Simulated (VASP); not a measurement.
# Hg3Pd (Pm-3m) in VASP: single point with PBEsol

Aim: the single point of Hg3Pd with PBEsol.

Program: VASP 6.6.1. These are calculated values, not measurements. Logs are shortened: lines on timing, memory, paths and dates and some standing lists are left out, and cuts for length are marked.

### 1 Starting point

Symmetry: Pm-3m, No. 221, cubic system. The conventional cell has a = 4.365 Å, b = 4.365 Å, c = 4.365 Å, α = 90.00°, β = 90.00°, γ = 90.00°. Hg (site symmetry 4/mmm) is surrounded by 8 Hg at 3.09 Å and 4 Pd at 3.09 Å. Around Pd (site symmetry m-3m) lie 12 Hg at 3.09 Å.

The cell comes from a database or a generator and needn't be the stable form of this composition.

### 2 Single point, PBEsol

The input, INCAR:

```
ALGO = Normal
EDIFF = 1E-6
ENCUT = 520
GGA = PS
ISIF = 2
ISMEAR = 0
LASPH = True
LCHARG = False
LREAL = False
LWAVE = False
NBANDS = 31
NELM = 60
PREC = Accurate
SIGMA = 0.05
```

The input, KPOINTS:

```
k-points
0
Gamma
  5 5 5
```

The input, POSCAR:

```
Hg3Pd
1.0
    4.3649500000      0.0000000000      0.0000000000
    0.0000000000      4.3649500000      0.0000000000
    0.0000000000      0.0000000000      4.3649500000
Hg Pd
3 1
Direct
    0.5000000000      0.0000000000      0.5000000000
    0.0000000000      0.5000000000      0.5000000000
    0.5000000000      0.5000000000      0.0000000000
    0.0000000000      0.0000000000      0.0000000000
```

Potentials or basis: VASP PAW PBE potentials, release 64 (Hg, Pd).

The run is started by

```console
cat potpaw_PBE.64/Hg/POTCAR potpaw_PBE.64/Pd/POTCAR > POTCAR
mpirun -np 1 vasp_std > vasp.out
```

OUTCAR:

```text
EDIFF = 1E-6
   ENCUT = 520
   GGA = PS
   ISIF = 2
   ISMEAR = 0
   LASPH = True
   LREAL = False
   NELM = 60
   PREC = Accurate

 ion  position               nearest neighbor table
   1  0.500  0.000  0.500-   2 3.09   3 3.09   4 3.09   3 3.09   4 3.09   2 3.09   3 3.09   3 3.09
                             2 3.09   4 3.09   4 3.09   2 3.09
   2  0.000  0.500  0.500-   1 3.09   3 3.09   4 3.09   3 3.09   4 3.09   1 3.09   4 3.09   4 3.09
                             1 3.09   3 3.09   3 3.09   1 3.09
   3  0.500  0.500  0.000-   1 3.09   2 3.09   4 3.09   1 3.09   2 3.09   1 3.09   4 3.09   1 3.09
                             2 3.09   4 3.09   2 3.09   4 3.09
   4  0.000  0.000  0.000-   1 3.09   2 3.09   3 3.09   1 3.09   2 3.09   2 3.09   3 3.09   2 3.09
                             1 3.09   3 3.09   1 3.09   3 3.09

  LATTYP: Found a simple cubic cell.
 ALAT       =     4.3649500000

  Lattice vectors:

 A1 = (   4.3649500000,   0.0000000000,   0.0000000000)
 A2 = (   0.0000000000,   4.3649500000,   0.0000000000)
 A3 = (   0.0000000000,   0.0000000000,   4.3649500000)

Analysis of symmetry for initial positions (statically):
=====================================================================
 Subroutine PRICEL returns:
 Original cell was already a primitive cell.

 Routine SETGRP: Setting up the symmetry group for a
 simple cubic supercell.

 Subroutine GETGRP returns: Found 48 space group operations
 (whereof 48 operations were pure point group operations)
 out of a pool of 48 trial point group operations.

The static configuration has the point symmetry O_h .

Analysis of symmetry for dynamics (positions and initial velocities):
=====================================================================
 Subroutine PRICEL returns:
 Original cell was already a primitive cell.

 Routine SETGRP: Setting up the symmetry group for a
 simple cubic supercell.

 Subroutine GETGRP returns: Found 48 space group operations
 (whereof 48 operations were pure point group operations)
 out of a pool of 48 trial point group operations.

The dynamic configuration has the point symmetry O_h .

 Subroutine INISYM returns: Found 48 space group operations
 (whereof 48 operations are pure point group operations),
 and found     1 'primitive' translations

----------------------------------------------------------------------------------------
[... 81 lines left out ...]
   NELM   =     60;   NELMIN=  2; NELMDL= -5     # of ELM steps
   EDIFF  = 0.1E-05   stopping-criterion for ELM
   LREAL  =      F    real-space projection
   EDIFFG = 0.1E-04   stopping-criterion for IOM
   NSW    =      0    number of steps for IOM
   IBRION =     -1    ionic relax: 0-MD 1-quasi-New 2-CG
   NFREE  =      0    steps in history (QN), initial steepest desc. (CG)
   ISIF   =      2    stress and relaxation
   ISYM   =      2    0-nonsym 1-usesym 2-fastsym
   POTIM  = 0.5000    time-step for ionic-motion
   TEBEG  =    0.0;   TEEND  =   0.0 temperature during run
   PSTRESS=    0.0 pullay stress
   NELECT =      46.0000    total number of electrons
   NUPDOWN=      -1.0000    fix difference up-down
   EMIN   =  10.00;   EMAX   =-10.00  energy-range for DOS
   EFERMI =   0.00;   METHOD = LEGACY
   ISMEAR =     0;   SIGMA  =   0.05  broadening in eV -4-tet -1-fermi 0-gaus
   EFERMI_NEDOS =   21; number of points for ismear=-14 and -15
   IALGO  =     38    algorithm
   IMIX   =      4    mixing-type and parameters
     AMIX     =   0.40;   BMIX     =  1.00
     AMIX_MAG =   1.60;   BMIX_MAG =  1.00
  volume/ion in A,a.u.               =      20.79       140.31
  Fermi-wavevector in a.u.,A,eV,Ry     =   1.343842  2.539493 24.570910  1.805911
  Thomas-Fermi vector in A             =   2.471883
   LORBIT       =      0    0 simple, 1 ext, 2 COOP (PROOUT), +10 PAW based schemes
   GGA     = PS    functional components
   LHFCALC =     F    Hartree Fock is set to
   AEXX    =    0.0000 exact exchange contribution
   IVDW    =     0    specifies the selected vdW correction
   LEPSILON=     F    determine dielectric tensor
   LRPA    =     F    only Hartree local field effects (RPA)
 non-spin polarized calculation
 Gauss-broadening in eV      SIGMA  =   0.05
  energy-cutoff  :      520.00
  volume of cell :       83.16
 maximum number of plane-waves:      2257
   NGX = 17   NGY = 17   NGZ = 17

 number of electron      45.9999996 magnetization

 Free energy of the ion-electron system (eV)
  ---------------------------------------------------
  ext. energy  EPLUGINS =         0.00000000
  ---------------------------------------------------
  free energy    TOTEN  =        -7.53243902 eV

  energy without entropy =       -7.52104032  energy(sigma->0) =       -7.52673967

 E-fermi :   4.1092     XC(G=0): -11.6630

 val. band max:        4.0199958715   @ k =   0.4000   0.2000   0.0000
 cond. band min:       4.1113973010   @ k =   0.2000   0.2000   0.2000
 fundamental gap:      0.0914014295
 Fermi energy:         4.1091938262

 k-point     1 :       0.0000    0.0000    0.0000
  band No.  band energies     occupation
      1      -5.3343      2.00000
      2      -4.1968      2.00000
      3      -4.0577      2.00000
      4      -4.0577      2.00000
      5      -4.0577      2.00000
      6      -3.7919      2.00000
[... 329 lines left out ...]
     30      16.1887      0.00000
     31      16.8364      0.00000

------------------------ aborting loop because EDIFF is reached ----------------------------------------

  FORCE on cell =-STRESS in cart. coord.  units (eV):
  Direction    XX          YY          ZZ          XY          YZ          ZX
  --------------------------------------------------------------------------------------
  -------------------------------------------------------------------------------------
  Total       -3.0668893     -3.0668893     -3.0668893      0.0000000     -0.0000000      0.0000000
  in kB      -59.0841327    -59.0841327    -59.0841327      0.0000000     -0.0000000      0.0000000
  external PRESSURE =     -59.0841327 kB  Pullay stress =       0.0000000 kB

 VOLUME and BASIS-vectors are now :
 -----------------------------------------------------------------------------
  energy-cutoff  :      520.00
  volume of cell :       83.16
      direct lattice vectors                 reciprocal lattice vectors
     4.364950000  0.000000000  0.000000000     0.229097699  0.000000000  0.000000000
     0.000000000  4.364950000  0.000000000     0.000000000  0.229097699  0.000000000
     0.000000000  0.000000000  4.364950000     0.000000000  0.000000000  0.229097699

 POSITION                                       TOTAL-FORCE (eV/Angst)
 -----------------------------------------------------------------------------------
      2.18248      0.00000      2.18248         0.000000      0.000000      0.000000
      0.00000      2.18248      2.18248         0.000000      0.000000      0.000000
      2.18248      2.18248      0.00000         0.000000      0.000000      0.000000
      0.00000      0.00000      0.00000         0.000000      0.000000      0.000000
 -----------------------------------------------------------------------------------
    total drift:                                0.000000     -0.000000     -0.000000

  FREE ENERGIE OF THE ION-ELECTRON SYSTEM (eV)
  ---------------------------------------------------
  free  energy   TOTEN  =        -7.5324390227 eV

  energy  without entropy=       -7.5210403216  energy(sigma->0) =       -7.52673967
```

OSZICAR:

```text
N       E                     dE             d eps       ncg     rms          rms(c)
DAV:   1     0.372102453843E+03    0.37210E+03   -0.23398E+04   620   0.145E+03
DAV:   2     0.204927674080E+01   -0.37005E+03   -0.35010E+03   655   0.378E+02
DAV:   3    -0.822398307686E+01   -0.10273E+02   -0.10199E+02   718   0.707E+01
DAV:   4    -0.827701661393E+01   -0.53034E-01   -0.53023E-01   669   0.448E+00
DAV:   5    -0.827775223445E+01   -0.73562E-03   -0.73561E-03   732   0.588E-01    0.894E+00
DAV:   6    -0.768183698022E+01    0.59592E+00   -0.30568E+00   684   0.164E+01    0.862E+00
DAV:   7    -0.756896959365E+01    0.11287E+00   -0.91437E-01   648   0.575E+00    0.479E+00
DAV:   8    -0.753536930516E+01    0.33600E-01   -0.13648E-01   662   0.270E+00    0.183E+00
DAV:   9    -0.753259925442E+01    0.27701E-02   -0.17518E-02   669   0.129E+00    0.175E-01
DAV:  10    -0.753244195564E+01    0.15730E-03   -0.68463E-04   692   0.142E-01    0.105E-01
DAV:  11    -0.753243957435E+01    0.23813E-05   -0.13250E-04   690   0.798E-02    0.110E-02
DAV:  12    -0.753243848711E+01    0.10872E-05   -0.69895E-06   628   0.201E-02    0.492E-03
DAV:  13    -0.753243902272E+01   -0.53561E-06   -0.54076E-07   366   0.557E-03
   1 F= -.75324390E+01 E0= -.75267397E+01  d E =-.113987E-01
```

stdout:

```text
POSCAR found type information on POSCAR HgPd
 POSCAR found :  2 types and       4 ions
 scaLAPACK will be used
 -----------------------------------------------------------------------------
|                                                                             |
|                                                                             |
|     You enforced a specific xc type in the INCAR file but a different       |
|     I HOPE YOU KNOW WHAT YOU ARE DOING!                                     |
|                                                                             |
 -----------------------------------------------------------------------------

 LDA part: xc-table for (Slater+PW92), standard interpolation
 POSCAR, INCAR and KPOINTS ok, starting setup
 FFT: planning ... GRIDC
 FFT: planning ... GRID_SOFT
 FFT: planning ... GRID
 WAVECAR not read
 entering main loop
```

Run time: 12 s. Hardware: 1 thread of Intel Xeon 6975P-C, shared host; peak memory 0.18 GiB.

What came out:

| Item | Value |
| --- | --- |
| Free energy | -7.5324 eV |
| Pressure | -5.9 GPa |
| Band gap on the k mesh | none (metal or under the smearing width) |

Levels at points of the mesh, in eV from the Fermi level:
| k point | band 20 | band 21 | band 22 | band 23 | band 24 | band 25 | band 26 | band 27 |
| --- | --- | --- | --- | --- | --- | --- | --- | --- |
| (0.00, 0.00, 0.00) | -1.56 | -1.56 | 0.07 | 0.07 | 0.07 | 1.76 | 1.76 | 4.63 |

Caveat: the PAW data sets were made with another functional, which shifts forces and pressure a little. Spin-orbit coupling is left out, which matters for the levels of Hg.
